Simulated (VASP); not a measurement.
# MnCuO2 (Crednerite): structure and properties in VASP, part 2 of 10

How well does PBEsol + U reproduce what experiment finds for MnCuO2 (Crednerite)? The cell is relaxed first, and properties follow on it. The start is a cell from a database of measured crystal structures.

VASP 6.6.1; PBEsol, DFT+U (Cu d 5 eV, Mn d 4 eV), spin-polarised from a ferromagnetic start; plane waves and PAW (Mn_pv, Cu, O).

So far: The starting structure; Relaxing cell and atoms (PBEsol + U).

The database entry behind the starting cell differs from later determinations by our own check (a about 1 % short, old inner coordinates), so it need not match the best structure at ambient conditions.

## (2) Relaxing cell and atoms (PBEsol + U) (continued)

OUTCAR, selected parts (step 2):

```text
ion  position               nearest neighbor table
   1  0.000  0.000  0.000-   4 1.79   4 1.79   3 1.79   3 1.79   3 2.24   4 2.24
   2  0.500  0.500  0.500-   3 2.04   4 2.04
   3  0.416  0.416  0.143-   1 1.79   1 1.79   2 2.04   1 2.24
   4  0.584  0.584  0.857-   1 1.79   1 1.79   2 2.04   1 2.24

  LATTYP: Found a base centered monoclinic cell.
 ALAT       =     5.5300000000
 B/A-ratio  =     0.5215189873
 C/A-ratio  =     1.0665461121
 COS(beta)  =    -0.2520693582

 Subroutine GETGRP returns: Found  4 space group operations
 (whereof  4 operations were pure point group operations)

The static configuration has the point symmetry C_2h.

 Found     95 irreducible k-points:

   k-points           NKPTS =     95   k-points in BZ     NKDIM =     95   number of bands    NBANDS=     26

   dimension x,y,z NGX =    24 NGY =   24 NGZ =   48
   dimension x,y,z NGXF=    48 NGYF=   48 NGZF=   96

   ENCUT  =  520.0 eV  38.22 Ry    6.18 a.u.   5.80  5.80 10.97*2*pi/ulx,y,z

   NELECT =      36.0000    total number of electrons

 k-points in reciprocal lattice and weights: Automatic mesh
   0.00000000  0.00000000  0.00000000       0.003
   0.11111111  0.00000000 -0.00000000       0.012
   0.22222222  0.00000000 -0.00000000       0.012
   0.33333333  0.00000000 -0.00000000       0.012
   0.44444444  0.00000000 -0.00000000       0.012
   0.11111111  0.11111111 -0.00000000       0.006
   0.22222222  0.11111111 -0.00000000       0.012
   0.33333333  0.11111111 -0.00000000       0.012
   0.44444444  0.11111111 -0.00000000       0.012
[...]
0.44444444  0.44444444  0.50000000       0.006
  -0.44444444  0.44444444  0.50000000       0.006

atom =   1  type =  1  l = 2

 onsite density matrix

spin component  1

  0.8024  0.2082  0.0000  0.0000  0.0000
  0.2082  0.6654  0.0000  0.0000  0.0000
  0.0000  0.0000  0.9553 -0.0050  0.0011
  0.0000  0.0000 -0.0050  0.9664  0.0096
  0.0000  0.0000  0.0011  0.0096  0.9706

spin component  2

  0.1189 -0.0983  0.0000  0.0000  0.0000
 -0.0983  0.1754  0.0000  0.0000  0.0000
  0.0000  0.0000  0.0401 -0.0039  0.0061
  0.0000  0.0000 -0.0039  0.0900  0.0361
  0.0000  0.0000  0.0061  0.0361  0.0892

 occupancies and eigenvectors

  o =  0.0370  v =  0.0000  0.0000  0.0000  0.0000  0.0000  0.0000  0.0000  0.9182  0.2675 -0.2922      0.0000  0.0000  0.0000  0.0000  0.0000  0.0000  0.0000  0.0000  0.0000  0.0000
  o =  0.0448  v =  0.0000  0.0000  0.0000  0.0000  0.0000 -0.7988 -0.6016  0.0000  0.0000  0.0000      0.0000  0.0000  0.0000  0.0000  0.0000  0.0000  0.0000  0.0000  0.0000  0.0000
  o =  0.0565  v =  0.0000  0.0000  0.0000  0.0000  0.0000  0.0000  0.0000 -0.3958  0.6515 -0.6472      0.0000  0.0000  0.0000  0.0000  0.0000  0.0000  0.0000  0.0000  0.0000  0.0000
  o =  0.1257  v =  0.0000  0.0000  0.0000  0.0000  0.0000  0.0000  0.0000  0.0172  0.7099  0.7041      0.0000  0.0000  0.0000  0.0000  0.0000  0.0000  0.0000  0.0000  0.0000  0.0000
  o =  0.2494  v =  0.0000  0.0000  0.0000  0.0000  0.0000 -0.6016  0.7988  0.0000  0.0000  0.0000      0.0000  0.0000  0.0000  0.0000  0.0000  0.0000  0.0000  0.0000  0.0000  0.0000
  o =  0.5147  v =  0.5863 -0.8101  0.0000  0.0000  0.0000  0.0000  0.0000  0.0000  0.0000  0.0000      0.0000  0.0000  0.0000  0.0000  0.0000  0.0000  0.0000  0.0000  0.0000  0.0000
  o =  0.9520  v =  0.0000  0.0000  0.8230  0.4824 -0.3000  0.0000  0.0000  0.0000  0.0000  0.0000      0.0000  0.0000  0.0000  0.0000  0.0000  0.0000  0.0000  0.0000  0.0000  0.0000
  o =  0.9531  v = -0.8101 -0.5863  0.0000  0.0000  0.0000  0.0000  0.0000  0.0000  0.0000  0.0000      0.0000  0.0000  0.0000  0.0000  0.0000  0.0000  0.0000  0.0000  0.0000  0.0000
  o =  0.9618  v =  0.0000  0.0000 -0.5592  0.5948 -0.5776  0.0000  0.0000  0.0000  0.0000  0.0000      0.0000  0.0000  0.0000  0.0000  0.0000  0.0000  0.0000  0.0000  0.0000  0.0000
  o =  0.9786  v =  0.0000  0.0000 -0.1002  0.6431  0.7592  0.0000  0.0000  0.0000  0.0000  0.0000      0.0000  0.0000  0.0000  0.0000  0.0000  0.0000  0.0000  0.0000  0.0000  0.0000

atom =   2  type =  2  l = 2

 onsite density matrix

spin component  1

  0.9521 -0.0021  0.0000  0.0000  0.0000
 -0.0021  0.9534  0.0000  0.0000  0.0000
  0.0000  0.0000  0.8704 -0.0058 -0.0022
  0.0000  0.0000 -0.0058  0.9632  0.0005
  0.0000  0.0000 -0.0022  0.0005  0.9515

spin component  2

  0.9528  0.0007  0.0000  0.0000  0.0000
  0.0007  0.9689  0.0000  0.0000  0.0000
  0.0000  0.0000  0.8709 -0.0075 -0.0012
  0.0000  0.0000 -0.0075  0.9692  0.0007
  0.0000  0.0000 -0.0012  0.0007  0.9524

 occupancies and eigenvectors

  o =  0.8699  v =  0.0000  0.0000  0.9978  0.0614  0.0266  0.0000  0.0000  0.0000  0.0000  0.0000      0.0000  0.0000  0.0000  0.0000  0.0000  0.0000  0.0000  0.0000  0.0000  0.0000
  o =  0.8703  v =  0.0000  0.0000  0.0000  0.0000  0.0000  0.0000  0.0000  0.9970  0.0756  0.0135      0.0000  0.0000  0.0000  0.0000  0.0000  0.0000  0.0000  0.0000  0.0000  0.0000
  o =  0.9506  v = -0.8084 -0.5886  0.0000  0.0000  0.0000  0.0000  0.0000  0.0000  0.0000  0.0000      0.0000  0.0000  0.0000  0.0000  0.0000  0.0000  0.0000  0.0000  0.0000  0.0000
  o =  0.9516  v =  0.0000  0.0000  0.0231  0.0568 -0.9981  0.0000  0.0000  0.0000  0.0000  0.0000      0.0000  0.0000  0.0000  0.0000  0.0000  0.0000  0.0000  0.0000  0.0000  0.0000
  o =  0.9524  v =  0.0000  0.0000  0.0000  0.0000  0.0000  0.0000  0.0000  0.0100  0.0459 -0.9989      0.0000  0.0000  0.0000  0.0000  0.0000  0.0000  0.0000  0.0000  0.0000  0.0000
  o =  0.9527  v =  0.0000  0.0000  0.0000  0.0000  0.0000 -0.9989  0.0465  0.0000  0.0000  0.0000      0.0000  0.0000  0.0000  0.0000  0.0000  0.0000  0.0000  0.0000  0.0000  0.0000
  o =  0.9550  v = -0.5886  0.8084  0.0000  0.0000  0.0000  0.0000  0.0000  0.0000  0.0000  0.0000      0.0000  0.0000  0.0000  0.0000  0.0000  0.0000  0.0000  0.0000  0.0000  0.0000
  o =  0.9636  v =  0.0000  0.0000 -0.0628  0.9965  0.0553  0.0000  0.0000  0.0000  0.0000  0.0000      0.0000  0.0000  0.0000  0.0000  0.0000  0.0000  0.0000  0.0000  0.0000  0.0000
  o =  0.9689  v =  0.0000  0.0000  0.0000  0.0000  0.0000  0.0465  0.9989  0.0000  0.0000  0.0000      0.0000  0.0000  0.0000  0.0000  0.0000  0.0000  0.0000  0.0000  0.0000  0.0000
  o =  0.9698  v =  0.0000  0.0000  0.0000  0.0000  0.0000  0.0000  0.0000 -0.0762  0.9961  0.0450      0.0000  0.0000  0.0000  0.0000  0.0000  0.0000  0.0000  0.0000  0.0000  0.0000

 average (electrostatic) potential at core
       1 -70.3863       2 -64.1103       3 -70.6859       4 -70.6859

 E-fermi :   5.0695

 spin component 1
 k-point     1 :       0.0000    0.0000    0.0000
  band No.  band energies     occupation
    ...
     16       2.0838      1.00000
     17       2.1811      1.00000
     18       2.2832      1.00000
     19       2.3613      1.00000
     20       4.8780      1.00000
     21       6.5817      0.00000
     22       6.9991      0.00000
     23      10.9869      0.00000
     24      12.7770      0.00000
     25      17.7054      0.00000
    ...

 k-point     2 :       0.1111    0.0000   -0.0000
  band No.  band energies     occupation
    ...
     16       2.0450      1.00000
     17       2.1091      1.00000
     18       2.2631      1.00000
     19       2.6266      1.00000
     20       4.7025      1.00000
     21       6.2756      0.00000
     22       7.2834      0.00000
     23      11.4908      0.00000
     24      12.9710      0.00000
     25      17.9369      0.00000
    ...

 k-point     3 :       0.2222    0.0000   -0.0000
  band No.  band energies     occupation
    ...
     16       2.1227      1.00000
     17       2.3804      1.00000
     18       2.6388      1.00000
     19       2.9626      1.00000
     20       4.2924      1.00000
     21       5.8080      0.00000
     22       7.7821      0.00000
     23      12.5501      0.00000
     24      13.3802      0.00000
     25      16.4543      0.00000
    ...

 k-point     4 :       0.3333    0.0000   -0.0000
  band No.  band energies     occupation
    ...
     16       2.3127      1.00000
     17       2.7068      1.00000
     18       3.0490      1.00000
     19       3.3770      1.00000
     20       3.9981      1.00000
     21       5.6613      0.00000
     22       8.1267      0.00000
     23      12.5915      0.00000
     24      13.6304      0.00000
     25      15.4404      0.00000
    ...

 k-point     5 :       0.4444    0.0000   -0.0000
  band No.  band energies     occupation
    ...
     16       2.4470      1.00000
     17       2.7615      1.00000
     18       2.9508      1.00000
     19       3.9847      1.00000
     20       4.0757      1.00000
     21       5.7278      0.00000
     22       8.3493      0.00000
     23      11.0645      0.00000
     24      14.3337      0.00000
     25      15.6890      0.00000
    ...

 k-point     6 :       0.1111    0.1111   -0.0000
  band No.  band energies     occupation
    ...
     16       2.1173      1.00000
     17       2.1778      1.00000
     18       2.2718      1.00000
     19       2.5308      1.00000
     20       4.5273      1.00000
     21       6.5636      0.00000
     22       7.2568      0.00000
     23      11.4275      0.00000
     24      12.9401      0.00000
     25      17.4826      0.00000
    ...

  Total       -0.0080715      0.0019065      0.0207369      0.0000000      0.0000000     -0.0059837
  in kB       -0.2806911      0.0663001      0.7211336      0.0000000      0.0000000     -0.2080839
  external PRESSURE =       0.1689142 kB  Pullay stress =       0.0000000 kB

  energy-cutoff  :      520.00
  volume of cell :       46.07
      direct lattice vectors                 reciprocal lattice vectors
     2.792657116 -1.458328631  0.029977114     0.178550329 -0.342858248  0.045706669
     2.792657116  1.458328631  0.029977114     0.178550329  0.342858248  0.045706669
    -1.443986185  0.000000000  5.640844396    -0.001897738  0.000000000  0.176792626

 POSITION                                       TOTAL-FORCE (eV/Angst)
 -----------------------------------------------------------------------------------
      0.00000     -0.00000      0.00000        -0.000000      0.000000      0.000000
      2.07066      0.00000      2.85040        -0.000000      0.000000      0.000000
      1.98525      0.00000      1.04332        -0.000768      0.000000     -0.001414
      2.15608      0.00000      4.65748         0.000768      0.000000      0.001414
 -----------------------------------------------------------------------------------
    total drift:                                0.000000     -0.000000     -0.000000

  FREE ENERGIE OF THE ION-ELECTRON SYSTEM (eV)
  ---------------------------------------------------
  free  energy   TOTEN  =       -25.7621805053 eV

  energy  without entropy=      -25.7621805053  energy(sigma->0) =      -25.76218051

 reached required accuracy - stopping structural energy minimisation

 total charge
# of ion       s       p       d       tot
------------------------------------------
    1        0.295   6.331   4.848  11.473
    2        0.428   0.331   9.381  10.139
    3        1.553   3.468   0.000   5.021
    4        1.553   3.468   0.000   5.021
--------------------------------------------------
tot          3.828  13.598  14.228  31.655

 magnetization (x)
# of ion       s       p       d       tot
------------------------------------------
    1        0.035   0.033   3.841   3.909
    2        0.011   0.007  -0.024  -0.005
    3        0.006  -0.023   0.000  -0.017
    4        0.006  -0.023   0.000  -0.017
--------------------------------------------------
tot          0.058  -0.006   3.817   3.870

[... 6 further parts left out ...]
```

CONTCAR:

```
MnCuO2
   1.00000000000000
     2.7926571157600142   -1.4583286311428758    0.0299771143663004
     2.7926571157600142    1.4583286311428758    0.0299771143663004
    -1.4439861849331197    0.0000000000000000    5.6408443961345442
  Mn              Cu              O
     1     1     2
Direct
     0.0000000000000000    0.0000000000000000    0.0000000000000000
     0.5000000000000000    0.5000000000000000    0.5000000000000000
     0.4021530574553361    0.4021530574553361    0.1806834249074656
     0.5978469425446638    0.5978469425446638    0.8193165750925346
```

The cell holds one magnetic atom, so no antiferromagnetic order fits into it. The gap is read on the k-mesh alone, so it is an upper bound where the band edges lie off the mesh. The PAW data sets were made with PBE, which is usual practice but a small mismatch for other functionals. The run keeps the 4 symmetry operations of its start, so it cannot find a distortion of lower symmetry.

Relaxation path (22 of 30):

```csv
step,energy less that of the first step (eV),largest force (eV/Å),pressure (GPa),volume (Å³)
1,0.0000,6.9028,20.02,45.51
2,-0.7813,1.5012,-14.26,55.26
4,-1.4291,0.9601,-10.30,50.13
5,-1.4294,1.0664,-9.87,49.99
7,-1.6097,0.0450,-1.44,46.98
8,-1.6097,0.0661,-1.17,46.92
9,-1.6316,0.1890,0.43,46.25
11,-1.6408,0.0814,-0.42,46.22
12,-1.6408,0.0721,-0.39,46.23
13,-1.6422,0.0613,0.13,46.10
15,-1.6432,0.0603,0.22,46.08
16,-1.6437,0.0873,0.22,46.06
18,-1.6446,0.0479,-0.50,46.23
19,-1.6451,0.0468,-0.47,46.18
20,-1.6462,0.0666,-0.02,46.05
22,-1.6465,0.0844,0.16,45.97
23,-1.6470,0.0091,0.19,45.95
24,-1.6470,0.0197,0.20,45.95
26,-1.6471,0.0173,-0.15,46.11
27,-1.6472,0.0133,-0.08,46.09
29,-1.6472,0.0042,0.10,46.03
30,-1.6472,0.0016,0.02,46.07
```

```csv
cell as run,before,after,change
a (Å),3.118,3.151,+1.0 %
b (Å),3.118,3.151,+1.0 %
c (Å),5.898,5.823,-1.3 %
α (°),102.91,102.16,-0.7 %
β (°),102.91,102.16,-0.7 %
γ (°),55.09,55.14,+0.1 %
volume (Å³/atom),11.38,11.52,+1.2 %
```

The atoms that moved most (Å, as changes of fractional coordinates times the final cell):

```csv
atom,dx,dy,dz,length
O4,0.132,0.000,-0.212,0.249
O3,-0.132,0.000,0.212,0.249
```

The relaxed structure:

```cif
data_structure
_symmetry_space_group_name_H-M 'P 1'
_symmetry_Int_Tables_number 1
_cell_length_a 3.1506
_cell_length_b 3.1506
_cell_length_c 5.8227
_cell_angle_alpha 102.157
_cell_angle_beta 102.157
_cell_angle_gamma 55.145
_cell_volume 46.07
loop_
_atom_site_label
_atom_site_type_symbol
_atom_site_fract_x
_atom_site_fract_y
_atom_site_fract_z
_atom_site_occupancy
Mn1 Mn 0.00000 0.00000 0.00000 1
Cu2 Cu 0.50000 0.50000 0.50000 1
O3 O 0.40215 0.40215 0.18068 1
O4 O 0.59785 0.59785 0.81932 1
```

Numbers from this step:

- electrons: 36
- bands: 26
- irreducible k-points: 95
- symmetry operations: 4
- free energy (TOTEN): -25.76 eV
- Fermi energy: 5.069 eV
- pressure: 0.01689 GPa
- moment of the cell, from the last line of the log: 4 μB
- metallic: no
- valence top at k: 0, 0, 0
- conduction bottom at k: -0.2222, 0.1111, 0.5
- least direct gap at k: -0.3333, 0.3333, 0
- SCF cycles over all ionic steps: 245
- gap on the k-mesh: 0.4052 eV
- least direct gap on the k-mesh: 1.094 eV

Spin moment in the PAW sphere by atom:

```csv
atom,spin moment in the PAW sphere (μB)
Mn1,3.91
Cu2,-0.01
O3,-0.02
O4,-0.02
```

It ends with a largest force of 0.002 eV/Å and a pressure of 0.02 GPa. The volume lies +1.2 % from that of the database's start.

Measured cost of this study's runs, whether or not they are used above (VASP, PBEsol+U, spin-polarised, MnCuO2, 4 atoms, cutoff 520 eV), all on 4 MPI ranks of AMD EPYC 9R45 (Zen 5), shared host:

| run | k-mesh | runs | wall time |
| --- | --- | --- | --- |
| cell relaxation | 9×9×4 | 2 | 34 s to 9.8 min each |
| SCF | 9×9×4 | 8 | 30 to 39 s each |
| SCF and bands | 9×9×4 | 1 | 80 s |
| SCF and DOS | 13×13×6 | 1 | 2 min |
| finite displacements | 9×9×4 | 1 | 8 min |

[end of part 2 of 10]

[Lines on the potential files, build, host, timing and source positions are cut from VASP's logs without a mark.]

[Logs are printed without paths, hosts, clocks, repeated set-up lines and the standing remarks that a program may print on its own settings, such as how far it seeks lower states.]

[Hosts, paths, dates, database ids (printed as entryN), source tags and the programs' standing remarks are cut or masked in the printed files.]

[A measured line is paired with the nearest computed mode of its activity, which favours agreement.]

[In band tables of VASP the shares of atoms and orbitals are scaled to a sum of 1 inside the atoms' spheres.]
